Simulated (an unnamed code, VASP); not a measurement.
# Cross-check of AlAs between VASP and the unnamed code, part 2 of 2

Aim: how closely do two programs agree when they are given the same cell, functional and k mesh? The structure shown is the start of the unnamed-code relaxation below; VASP solves that cell, so the two are compared at the walk's first step.

VASP 6.6.1 and the unnamed code.

So far. Step 6 (VASP: single point, PBE, start cell, pair 2): The run ends at a pressure of 4.04 GPa, with forces up to 0.11 eV/Å.

**7. Side by side**

What differs besides the data sets and the points named for the pairs above, as far as they apply: the data sets hold 18 valence electrons in the unnamed code (on its PAW soft_1 files) and 8 in VASP. Total energies have different zeros and are not compared.

Forces (eV/Å; atoms numbered as in POSCAR):

```csv
atom,"unnamed code x, y, z","VASP x, y, z"
Al1,"-0.063, -0.063, -0.063","-0.065, -0.065, -0.065"
As2,"0.063, 0.063, 0.063","0.065, 0.065, 0.065"
```

The forces differ by 2.4 meV/Å r.m.s., which is 3.6 % of the r.m.s. force of 0.065 eV/Å (both taken over all components).

**8. The unnamed code: relaxation, PBE**

The two programs are compared at the cell with which this relaxation starts, whose forces are those of its first step. The cell compared in this pair holds 45.35 Å³, against 44.66 Å³ for the pair before.

The structure compared here is the start of the unnamed-code relaxation; VASP solves that cell, so the two are compared at the walk's first step.

Input file input.yaml:

```yaml
crystal:
  lattice:
    - [0.047730174, 2.8544690692, 2.8544690692]
    - [2.8544690692, 0.047730174, 2.8544690692]
    - [2.8544690692, 2.8544690692, 0.047730174]
  atoms:
    - { symbol: Al, position: [-0.0007218304, -0.0007218304, -0.0007218304] }
    - { symbol: As, position: [0.7507218304, 0.7507218304, 0.7507218304] }
  conventional_axes: [[-1, 1, 0], [0, -1, 1], [1, 1, 1]]
kpoints:
  mp_grid: { grid: [12, 12, 12] }
hamiltonian:
  xc: pbe
  pseudopotentials: { kind: paw, paw: { folder: soft_1 } }
scf:
  occupations: { method: fixed }
output:
  forces: true
  stress: true
  eigenvalues: true
relax:
  adjacent_minimum: "off"
  f_tol: 0.001
  max_steps: 60
  cell: { stress_tol: 0.01, fix: [a, b, gamma] }
```

Run with:

```bash
$ dft run input.yaml --threads 4 --pin off --max-ram 10240MiB --backend cpu --events-out ev --progress --plain --runs-dir out
```

Numbers of over 12 decimals in the logs are rounded to 6 here.

Log:

```text
[...]
Crystal: 2 atoms, lattice volume = 45.350 Å³
Basis set: ecut = 420 eV, 893 PW (Γ), exchange–correlation on 54×54×54 points (8 copies of the dense FFT grid, shifted against one another)
Bands: 13, of which v1, the nominal top of the filled ones, is band 9 counted from 1 (8 counted from 0)
Symmetry: 6 space group operations
[...]
k-points: 189 of 1728 (time reversal used)
[...]
k-point 188: bands = [... 5 lower, -4.4627, 0.4473, 5.3876, 5.3876, 8.4504, 10.8983, 10.8983, 13.9534]
--- Relaxed structure (4 steps of the walk, 4 accepted, 1 SCFs on fresh bases) ---
[...]
cell:  # Å, volume = 45.5819 Å³
    - [0.057553, 2.864292, 2.864292]
    - [2.864292, 0.057553, 2.864292]
    - [2.864292, 2.864292, 0.057553]
  atoms:
    - { symbol: Al, position: [-0.00147708, -0.00147708, -0.00147708] }
    - { symbol: As, position: [0.751477, 0.751477, 0.751477] }
[key lines of the parts left out:]
SCF converged after 5 iterations
Free energy (F): -5394.605759 eV
Fermi energy:    6.145864 eV
P = ⅓ Tr σ = 2.1734 GPa (21.734 kbar)
```

The job ended after 9.6 s (4 threads of Intel Xeon Platinum 8375C at 2.90GHz (Ice Lake), shared host; peak memory 0.51 GiB).

**9. VASP: single point, PBE, start cell, pair 3**

The same cell, functional and mesh now go to VASP, with its own data sets.

Input file INCAR:

```
SYSTEM = AlAs
PREC = Accurate
ENCUT = 400
EDIFF = 1E-06
NELM = 120
ISMEAR = 0
SIGMA = 0.01
LREAL = .FALSE.
ALGO = Normal
GGA = PE
NBANDS = 10
LORBIT = 11
LWAVE = .FALSE.
LCHARG = .FALSE.
ISIF = 2
LASPH = .TRUE.
GGA_COMPAT = .FALSE.
EFERMI = MIDGAP
KPAR = 2
```

Input file POSCAR:

```
AlAs
1.0
    0.0477300000      2.8544690000      2.8544690000
    2.8544690000      0.0477300000      2.8544690000
    2.8544690000      2.8544690000      0.0477300000
Al As
1 1
Direct
    0.9992782283      0.9992782283      0.9992782283
    0.7507219454      0.7507219454      0.7507219454
```

Input file KPOINTS:

```
Automatic mesh
0
Gamma
12 12 12
0 0 0
```

PAW data sets: Al and As (PBE family, release 64).

Run with:

```bash
$ mpirun -np 2 vasp_std
```

Log:

```text
[... set-up lines as in an earlier step ...]
 entering main loop
       N       E                     dE             d eps       ncg     rms          rms(c)
DAV:   1     0.107060990296E+02    0.10706E+02   -0.25296E+03  3828   0.470E+02
DAV:   2    -0.884485926156E+01   -0.19551E+02   -0.18710E+02  4872   0.819E+01
DAV:   3    -0.958656273635E+01   -0.74170E+00   -0.74064E+00  4754   0.165E+01
DAV:   4    -0.959135126860E+01   -0.47885E-02   -0.47883E-02  4418   0.157E+00
[...]
DAV:  10    -0.936753250408E+01   -0.12855E-03   -0.18784E-04  4184   0.791E-02    0.782E-03
DAV:  11    -0.936753450123E+01   -0.19971E-05   -0.20939E-05  4676   0.201E-02    0.700E-03
DAV:  12    -0.936753440614E+01    0.95089E-07   -0.16602E-06  4042   0.725E-03
   1 F= -.93675344E+01 E0= -.93675344E+01  d E =0.000000E+00
```

OUTCAR, selected parts (step 9):

```text
  Total        0.7875420      0.7875420      0.7875420     -0.3037102     -0.3037102     -0.3037102
  in kB       27.8233281     27.8233281     27.8233281    -10.7298769    -10.7298769    -10.7298769
  external PRESSURE =      27.8233281 kB  Pullay stress =       0.0000000 kB

 POSITION                                       TOTAL-FORCE (eV/Angst)
 -----------------------------------------------------------------------------------
      5.75251      5.75251      5.75251        -0.057615     -0.057615     -0.057615
      4.32166      4.32166      4.32166         0.057615      0.057615      0.057615
 -----------------------------------------------------------------------------------
    total drift:                                0.000005      0.000005      0.000005

  FREE ENERGIE OF THE ION-ELECTRON SYSTEM (eV)
  ---------------------------------------------------
  free  energy   TOTEN  =        -9.3675344061 eV

  energy  without entropy=       -9.3675344061  energy(sigma->0) =       -9.36753441

[... 1 part as in an earlier step ...]

[... 2 further parts left out ...]
[key lines of the parts left out:]
E-fermi :   4.6286
```

The run ends at a pressure of 2.78 GPa, with forces up to 0.100 eV/Å.

**10. Comparison**

What differs besides the data sets and the points named for the pairs above, as far as they apply: the data sets hold 18 valence electrons in the unnamed code (on its PAW soft_1 files) and 8 in VASP. Total energies have different zeros and are not compared.

Forces (eV/Å; atoms numbered as in POSCAR):

```csv
atom,"unnamed code x, y, z","VASP x, y, z"
Al1,"-0.056, -0.056, -0.056","-0.058, -0.058, -0.058"
As2,"0.056, 0.056, 0.056","0.058, 0.058, 0.058"
```

The forces differ by 1.5 meV/Å r.m.s., which is 2.6 % of the r.m.s. force of 0.058 eV/Å (both taken over all components).

**11. Results**

- r.m.s. force difference (single point, PBE, start cell, pair 1): 3.0 meV/Å
- r.m.s. force difference (single point, PBE, start cell, pair 2): 2.4 meV/Å
- r.m.s. force difference (single point, PBE, start cell, pair 3): 1.5 meV/Å

In words: The r.m.s. force difference is 3.0 meV/Å (single point, PBE, start cell, pair 1), within the 12 meV/Å picked in this series as the mark of a large difference. The data sets hold unlike numbers of valence electrons (18 in the unnamed code and 8 in VASP), so part of the differences may come from the potentials. 12 further pairs of this series are not shown here. Such differences can come from data sets, numerical settings and the points named under the comparisons, not from the functional's error against experiment.

[Lines on the potential files, build, host, timing and source positions are cut from VASP's logs without a mark.]

[Logs are printed without paths, hosts, clocks, repeated set-up lines and the standing remarks that a program may print on its own settings, such as how far it seeks lower states.]

[Hosts, paths, dates, database ids (printed as entryN), source tags and the programs' standing remarks are cut or masked in the printed files.]

[VASP runs that did not converge can be left out without a line of their own.]
